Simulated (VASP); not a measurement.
# CeMn2Ge2 (I4/mmm) in VASP: single point with BLYP+D3(BJ)

Aim: the single point of CeMn2Ge2 with BLYP+D3(BJ).

Program: VASP 6.6.1. These are calculated values, not measurements. Logs are shortened: lines on timing, memory, paths and dates and some standing lists are left out, and cuts for length are marked.

### Step 1. The cell of the first run

Symmetry: I4/mmm, No. 139, tetragonal system. The conventional cell has a = 4.052 Å, b = 4.052 Å, c = 10.600 Å, α = 90.00°, β = 90.00°, γ = 90.00°. Within 4.1 Å of Ce (site symmetry 4/mmm) lie 10 Ge at 3.14 to 4.01 Å and 8 Mn at 3.34 Å and 4 Ce at 4.05 Å. Mn (site symmetry -4m2) has 4 Ge at 2.44 Å and 4 Mn at 2.87 Å within 3.2 Å. Ge (site symmetry 4mm) has 4 Mn at 2.44 Å and 1 Ge at 2.57 Å and 4 Ce at 3.14 Å within 3.2 Å.

### Step 2. Single point, BLYP+D3(BJ), collinear spin, ferrimagnetic start

INCAR reads:

```
SYSTEM = CeMn2Ge2
PREC = Accurate
ENCUT = 520
EDIFF = 1E-6
ISMEAR = 0
SIGMA = 0.1
LREAL = .FALSE.
LASPH = .TRUE.
NELM = 150
ALGO = Normal
ISIF = 2
LWAVE = .FALSE.
LCHARG = .FALSE.
ISPIN = 2
MAGMOM = 1 4 -4 0 0
LORBIT = 11
LMAXMIX = 6
GGA = B5
ALDAX = 1.0
AGGAX = 1.0
AGGAC = 1.0
ALDAC = 0.0
IVDW = 12
VDW_S6 = 1.0
VDW_S8 = 2.6996
VDW_A1 = 0.4298
VDW_A2 = 4.2359
NBANDS = 45
KPAR = 4
```

KPOINTS reads:

```
Automatic mesh
0
G
  10 10 10
  0 0 0
```

POSCAR reads:

```
CeMn2Ge2
1.0
   -2.0259050169      2.0259050169      5.3000199755
    2.0259050169     -2.0259050169      5.3000199755
    2.0259050169      2.0259050169     -5.3000199755
Ce Mn Ge
1 2 2
Direct
    0.0000000000      0.0000000000      0.0000000000
    0.7500000000      0.2500000000      0.5000000000
    0.2500000000      0.7500000000      0.5000000000
    0.6213624517      0.6213624517      0.0000000000
    0.3786375483      0.3786375483      0.0000000000
```

Potentials or basis: VASP PAW PBE potentials, release 64 (Ce, Mn_pv, Ge_d).

The run is started by

```bash
$ cat potpaw_PBE.64/Ce/POTCAR potpaw_PBE.64/Mn_pv/POTCAR potpaw_PBE.64/Ge_d/POTCAR > POTCAR
$ mpirun -np 4 vasp_std > vasp.out
```

OUTCAR:

```text
SYSTEM = CeMn2Ge2
   PREC = Accurate
   ENCUT = 520
   EDIFF = 1E-6
   ISMEAR = 0
   LREAL = .FALSE.
   LASPH = .TRUE.
   NELM = 150
   ISIF = 2
   ISPIN = 2
   LORBIT = 11
   GGA = B5
   IVDW = 12
 IVDW          = 12

 ion  position               nearest neighbor table
   1  0.000  0.000  0.000-
   2  0.750  0.250  0.500-   5 2.44   4 2.44   5 2.44   4 2.44   3 2.87   3 2.87   3 2.87   3 2.87

   3  0.250  0.750  0.500-   5 2.44   4 2.44   5 2.44   4 2.44   2 2.87   2 2.87   2 2.87   2 2.87

   4  0.621  0.621  0.000-   3 2.44   2 2.44   2 2.44   3 2.44   5 2.57
   5  0.379  0.379  0.000-   2 2.44   3 2.44   3 2.44   2 2.44   4 2.57

  LATTYP: Found a body centered tetragonal cell.
 ALAT       =     4.0518100338
 C/A-ratio  =     2.6161246116

  Lattice vectors:

 A1 = (  -2.0259050169,   2.0259050169,   5.3000199755)
 A2 = (   2.0259050169,  -2.0259050169,   5.3000199755)
 A3 = (   2.0259050169,   2.0259050169,  -5.3000199755)

Analysis of symmetry for initial positions (statically):
=====================================================================
 Subroutine PRICEL returns:
 Original cell was already a primitive cell.

 Routine SETGRP: Setting up the symmetry group for a
 body centered tetragonal supercell.

 Subroutine GETGRP returns: Found 16 space group operations
 (whereof 16 operations were pure point group operations)
 out of a pool of 16 trial point group operations.

The static configuration has the point symmetry D_4h.

Analysis of symmetry for dynamics (positions and initial velocities):
=====================================================================
 Subroutine PRICEL returns:
 Original cell was already a primitive cell.

 Routine SETGRP: Setting up the symmetry group for a
 body centered tetragonal supercell.

 Subroutine GETGRP returns: Found 16 space group operations
 (whereof 16 operations were pure point group operations)
 out of a pool of 16 trial point group operations.

The dynamic configuration has the point symmetry D_4h.

Analysis of structural, dynamic, and magnetic symmetry:
=====================================================================
 Subroutine PRICEL returns:
 Original cell was already a primitive cell.

 Routine SETGRP: Setting up the symmetry group for a
 body centered tetragonal supercell.

 Subroutine GETGRP returns: Found  8 space group operations
 (whereof  8 operations were pure point group operations)
 out of a pool of 16 trial point group operations.

The overall configuration has the point symmetry D_2d.

 Subroutine INISYM returns: Found  8 space group operations
 (whereof  8 operations are pure point group operations),
 and found     1 'primitive' translations

----------------------------------------------------------------------------------------

                                     Primitive cell

  volume of cell :      87.0113

  direct lattice vectors                    reciprocal lattice vectors
    -2.025905017  2.025905017  5.300019975     0.000000000  0.246803278  0.094339267
     2.025905017 -2.025905017  5.300019975     0.246803278  0.000000000  0.094339267
     2.025905017  2.025905017 -5.300019975     0.246803278  0.246803278  0.000000000

  length of vectors
     6.024848049  6.024848049  6.024848049     0.264219143  0.264219143  0.349032544

  position of ions in fractional coordinates (direct lattice)
     0.000000000  0.000000000  0.000000000
     0.750000000  0.250000000  0.500000000
     0.250000000  0.750000000  0.500000000
     0.621362452  0.621362452  0.000000000
     0.378637548  0.378637548  0.000000000

  ion indices of the primitive-cell ions
   primitive index   ion index
                 1           1
                 2           2
                 3           3
                 4           4
                 5           5

----------------------------------------------------------------------------------------

 KPOINTS: Automatic mesh

Automatic generation of k-mesh.
 Grid dimensions read from file:
 generate k-points for:   10   10   10

 Generating k-lattice:

  Cartesian coordinates                     Fractional coordinates (reciprocal lattice)
     0.000000000  0.024680328  0.009433927     0.100000000 -0.000000000  0.000000000
     0.024680328  0.000000000  0.009433927    -0.000000000  0.100000000  0.000000000
     0.024680328  0.024680328  0.000000000     0.000000000  0.000000000  0.100000000

  Length of vectors
     0.026421914  0.026421914  0.034903254

  Shift w.r.t. Gamma in fractional coordinates (k-lattice)
     0.000000000  0.000000000  0.000000000

 Subroutine IBZKPT returns following result:
 ===========================================

 Found    102 irreducible k-points:

 Following reciprocal coordinates:
            Coordinates               Weight
  0.000000  0.000000  0.000000      1.000000
  0.100000  0.000000  0.000000      8.000000
  0.200000  0.000000  0.000000      8.000000
  0.300000  0.000000 -0.000000      8.000000
  0.400000  0.000000 -0.000000      8.000000
  0.500000  0.000000 -0.000000      4.000000
[... 16 lines left out ...]
  0.300000  0.300000 -0.000000      8.000000
  0.400000  0.300000 -0.000000     16.000000
 [... further k-points ...]
   k-points           NKPTS =    102   k-points in BZ     NKDIM =    102   number of bands    NBANDS=     45
   number of dos      NEDOS =    301   number of ions     NIONS =      5
   total plane-waves  NPLWV = 110592
   dimension x,y,z NGX =    48 NGY =   48 NGZ =   48
   dimension x,y,z NGXF=    96 NGYF=   96 NGZF=   96
   ions per type =               1   2   2
   NGX,Y,Z   is equivalent  to a cutoff of  13.24, 13.24, 13.24 a.u.
   NGXF,Y,Z  is equivalent  to a cutoff of  26.49, 26.49, 26.49 a.u.
 SYSTEM =  CeMn2Ge2
   PREC   = accura    normal or accurate (medium, high low for compatibility)
   ISTART =      0    job   : 0-new  1-cont  2-samecut
   ICHARG =      2    charge: 1-file 2-atom 10-const
   ISPIN  =      2    spin polarized calculation?
   LNONCOLLINEAR =      F non collinear calculations
   LSORBIT =      F    spin-orbit coupling
   LASPH  =      T    aspherical Exc in radial PAW
   ENCUT  =  520.0 eV  38.22 Ry    6.18 a.u.  11.20 11.20 11.20*2*pi/ulx,y,z
   NELM   =    150;   NELMIN=  2; NELMDL= -5     # of ELM steps
   EDIFF  = 0.1E-05   stopping-criterion for ELM
   LREAL  =      F    real-space projection
   EDIFFG = 0.1E-04   stopping-criterion for IOM
   NSW    =      0    number of steps for IOM
   IBRION =     -1    ionic relax: 0-MD 1-quasi-New 2-CG
   NFREE  =      0    steps in history (QN), initial steepest desc. (CG)
   ISIF   =      2    stress and relaxation
   ISYM   =      2    0-nonsym 1-usesym 2-fastsym
   POTIM  = 0.5000    time-step for ionic-motion
   TEBEG  =    0.0;   TEEND  =   0.0 temperature during run
   PSTRESS=    0.0 pullay stress
   NELECT =      66.0000    total number of electrons
   NUPDOWN=      -1.0000    fix difference up-down
   EMIN   =  10.00;   EMAX   =-10.00  energy-range for DOS
   EFERMI =   0.00;   METHOD = LEGACY
   ISMEAR =     0;   SIGMA  =   0.10  broadening in eV -4-tet -1-fermi 0-gaus
   EFERMI_NEDOS =   21; number of points for ismear=-14 and -15
   IALGO  =     38    algorithm
   IMIX   =      4    mixing-type and parameters
     AMIX     =   0.40;   BMIX     =  1.00
     AMIX_MAG =   1.60;   BMIX_MAG =  1.00
  volume/ion in A,a.u.               =      17.40       117.44
  Fermi-wavevector in a.u.,A,eV,Ry     =   1.493015  2.821390 30.328674  2.229095
  Thomas-Fermi vector in A             =   2.605470
   LORBIT       =     11    0 simple, 1 ext, 2 COOP (PROOUT), +10 PAW based schemes
   GGA     = B5    functional components
   LHFCALC =     F    Hartree Fock is set to
   AEXX    =    0.0000 exact exchange contribution
   IVDW    =    12    specifies the selected vdW correction
   LEPSILON=     F    determine dielectric tensor
   LRPA    =     F    only Hartree local field effects (RPA)
 spin polarized calculation
 Gauss-broadening in eV      SIGMA  =   0.10
  energy-cutoff  :      520.00
  volume of cell :       87.01
 maximum number of plane-waves:      2368
 NGX is ok and might be reduce to    48
   NGX = 23   NGY = 23   NGZ = 23

 number of electron      66.0000012 magnetization       0.7403140

 Free energy of the ion-electron system (eV)
  ---------------------------------------------------
  ext. energy  EPLUGINS =         0.00000000
  ---------------------------------------------------
  free energy    TOTEN  =       -29.78394767 eV

  energy without entropy =      -29.73595686  energy(sigma->0) =      -29.75995227

 E-fermi :   8.8891     XC(G=0): -11.2619

 val. band max:        8.8884842915   @ k =   0.2000   0.2000   0.2000
 cond. band min:       8.8892250427   @ k =  -0.3000   0.4000   0.2000
 fundamental gap:      0.0007407511
 Fermi energy:         8.8891082454

 spin component 1

 k-point     1 :       0.0000    0.0000    0.0000
  band No.  band energies     occupation
      1     -40.2739      1.00000
      2     -40.2739      1.00000
      3     -40.1143      1.00000
      4     -37.5231      1.00000
      5     -37.5231      1.00000
      6     -37.4571      1.00000
[... 37 lines left out ...]
     44      11.8889      0.00000
     45      11.9435      0.00000

 k-point     2 :       0.1000    0.0000    0.0000
  band No.  band energies     occupation
      1     -40.2740      1.00000
      2     -40.2738      1.00000
      3     -40.1142      1.00000
      4     -37.5233      1.00000
      5     -37.5231      1.00000
      6     -37.4571      1.00000
[... 1048 lines left out ...]
 k-point    24 :       0.4000    0.3000   -0.0000
  band No.  band energies     occupation
      1     -40.2752      1.00000
      2     -40.2746      1.00000
      3     -40.1139      1.00000
      4     -37.5248      1.00000
      5     -37.5241      1.00000
      6     -37.4567      1.00000
[... 37 lines left out ...]
     44      10.5420      0.00000
     45      11.2367      0.00000

 [... further k-points ...]

 spin component 2

 k-point     1 :       0.0000    0.0000    0.0000
  band No.  band energies     occupation
      1     -40.2100      1.00000
      2     -40.2100      1.00000
      3     -39.9728      1.00000
      4     -37.5459      1.00000
      5     -37.5459      1.00000
      6     -37.4806      1.00000
[... 37 lines left out ...]
     44      11.9710      0.00000
     45      12.0260      0.00000

 k-point     2 :       0.1000    0.0000    0.0000
  band No.  band energies     occupation
      1     -40.2101      1.00000
      2     -40.2100      1.00000
      3     -39.9728      1.00000
      4     -37.5461      1.00000
      5     -37.5459      1.00000
      6     -37.4806      1.00000
[... 1048 lines left out ...]
 k-point    24 :       0.4000    0.3000   -0.0000
  band No.  band energies     occupation
      1     -40.2113      1.00000
      2     -40.2107      1.00000
      3     -39.9725      1.00000
      4     -37.5476      1.00000
      5     -37.5469      1.00000
      6     -37.4803      1.00000
[... 37 lines left out ...]
     44      10.5694      0.00000
     45      11.2792      0.00000

 [... further k-points ...]

------------------------ aborting loop because EDIFF is reached ----------------------------------------

 Edisp (eV)   -4.61894

 E8    (eV) :    -3.5490

  FORCE on cell =-STRESS in cart. coord.  units (eV):
  Direction    XX          YY          ZZ          XY          YZ          ZX
  --------------------------------------------------------------------------------------
  -------------------------------------------------------------------------------------
  Total       0.18815     0.18815     0.10037     0.00000     0.00000    -0.00000
  in kB       3.46449     3.46449     1.84811     0.00000     0.00000    -0.00000
  external pressure =        2.93 kB  Pullay stress =        0.00 kB

 VOLUME and BASIS-vectors are now :
 -----------------------------------------------------------------------------
  energy-cutoff  :      520.00
  volume of cell :       87.01
      direct lattice vectors                 reciprocal lattice vectors
    -2.025905017  2.025905017  5.300019975     0.000000000  0.246803278  0.094339267
     2.025905017 -2.025905017  5.300019975     0.246803278  0.000000000  0.094339267
     2.025905017  2.025905017 -5.300019975     0.246803278  0.246803278  0.000000000

 POSITION                                       TOTAL-FORCE (eV/Angst)
 -----------------------------------------------------------------------------------
      0.00000      0.00000      0.00000         0.000000      0.000000      0.000000
     -0.00000      2.02591      2.65001         0.000000      0.000000      0.000000
      2.02591     -0.00000      2.65001         0.000000      0.000000      0.000000
      0.00000      0.00000      6.58647         0.000000      0.000000     -0.001551
      0.00000      0.00000      4.01357        -0.000000     -0.000000      0.001551
 -----------------------------------------------------------------------------------
    total drift:                               -0.000000      0.000000      0.000000

  FREE ENERGIE OF THE ION-ELECTRON SYSTEM (eV)
  ---------------------------------------------------
  free  energy   TOTEN  =       -34.4028827340 eV

  energy  without entropy=      -34.3548919222  energy(sigma->0) =      -34.37888733

 total charge

# of ion       s       p       d       f       tot
--------------------------------------------------
    1        2.059   5.710   0.854   1.058   9.681
    2        0.315   6.296   5.140   0.000  11.751
    3        0.314   6.294   5.148   0.000  11.756
    4        1.135   1.401  10.052   0.000  12.588
    5        1.135   1.401  10.052   0.000  12.588
--------------------------------------------------
tot          4.957  21.102  31.246   1.058  58.363

 magnetization (x)

# of ion       s       p       d       f       tot
--------------------------------------------------
    1       -0.001  -0.001   0.035   0.555   0.588
    2        0.027   0.045   2.568   0.000   2.640
    3       -0.027  -0.040  -2.505   0.000  -2.572
    4       -0.001  -0.004   0.003   0.000  -0.003
    5       -0.001  -0.004   0.003   0.000  -0.003
--------------------------------------------------
tot         -0.003  -0.005   0.103   0.555   0.651
```

Wall time 21 min (4 MPI ranks of Intel Xeon Platinum 8259CL at 2.50GHz (Skylake/Cascade Lake), shared host); peak memory 0.91 GiB.

Results:

```
Free energy                                           : -34.4029 eV
Pressure                                              : 0.3 GPa
Net moment                                            : 0.74 μB per cell
Site moments                                          : Ce +0.59; Mn +2.64, -2.57; Ge -0.00 μB
Valence electrons inside the program's atomic spheres : Ce 9.68; Mn 11.75, 11.76; Ge 12.59
Dispersion energy per atom                            : -0.924 eV
```

Levels at points of the mesh, in eV from the Fermi level:
Spin up:
```
           k point  band 31  band 32  band 33  band 34  band 35  band 36
(0.00, 0.00, 0.00)    -0.67    -0.36    -0.36    -0.27     0.12     0.12
(0.50, 0.00, 0.00)    -1.36    -1.03    -0.13     0.01     0.17     0.27
(0.50, 0.50, 0.00)    -1.40    -1.29    -0.03     0.09     0.19     0.22
(0.50, 0.50, 0.50)    -0.58    -0.04    -0.03    -0.03     0.26     0.26
```
Spin down:
```
           k point  band 31  band 32  band 33  band 34  band 35  band 36
(0.00, 0.00, 0.00)    -0.53    -0.25    -0.25    -0.03     0.42     0.48
(0.50, 0.00, 0.00)    -1.31    -1.01    -0.01     0.20     0.46     0.55
(0.50, 0.50, 0.00)    -1.38    -1.23     0.10     0.19     0.48     0.54
(0.50, 0.50, 0.50)    -0.54     0.11     0.11     0.28     0.55     0.62
```

Caveat: the magnetic or orbital state may not be the lowest; the PAW data sets were made with another functional, which shifts forces and pressure a little; spin-orbit coupling is left out, which moves the levels of the heavy elements; semilocal functionals describe open f shells poorly, which spoils levels, moments and volumes.
